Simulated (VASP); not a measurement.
Here is a VASP 6.6.1 calculation.

The input INCAR:

```
ALGO = Normal
EDIFF = 1E-6
ENCUT = 500
GGA = PE
GGA_COMPAT = False
ISIF = 2
ISMEAR = 1
LASPH = True
LCHARG = True
LELF = True
LREAL = False
LVHAR = True
LWAVE = False
NBANDS = 11
NELM = 120
PREC = Accurate
SIGMA = 0.1
```

Contents of KPOINTS:

```
k-points
0
Gamma
  13 13 7
```

POSCAR

```
Si
1.0
    2.4997454936      0.0000000000      0.0000000000
   -1.2498727468      2.1648430116      0.0000000000
    0.0000000000      0.0000000000      4.2467034736
Si
2
Direct
    0.3333333333      0.6666666667      0.2500000000
    0.6666666667      0.3333333333      0.7500000000
```

Potentials or basis: VASP PAW PBE potentials, release 64 (Si).

Launch:

```sh
$ cat potpaw_PBE.64/Si/POTCAR > POTCAR
$ mpirun -np 1 vasp_std > vasp.out
```

Question: What does it give for the band gap on the k mesh?

Answer: Zero (band 4 reaches 24.33 eV, above the bottom of band 5 at 10.38 eV).

Question: Predict the pressure.

Answer: 32.2 GPa.

Stress tensor (GPa, compression positive):
```
33.37  0.00  0.00
 0.00 33.37  0.00
 0.00  0.00 29.97
```

Time and hardware: the PBE single point behind this (2 atoms in its input) needed 5.6 s of wall time on one MPI rank of Intel Xeon 6975P-C (Granite Rapids). The host was shared with other jobs, which can slow a run.
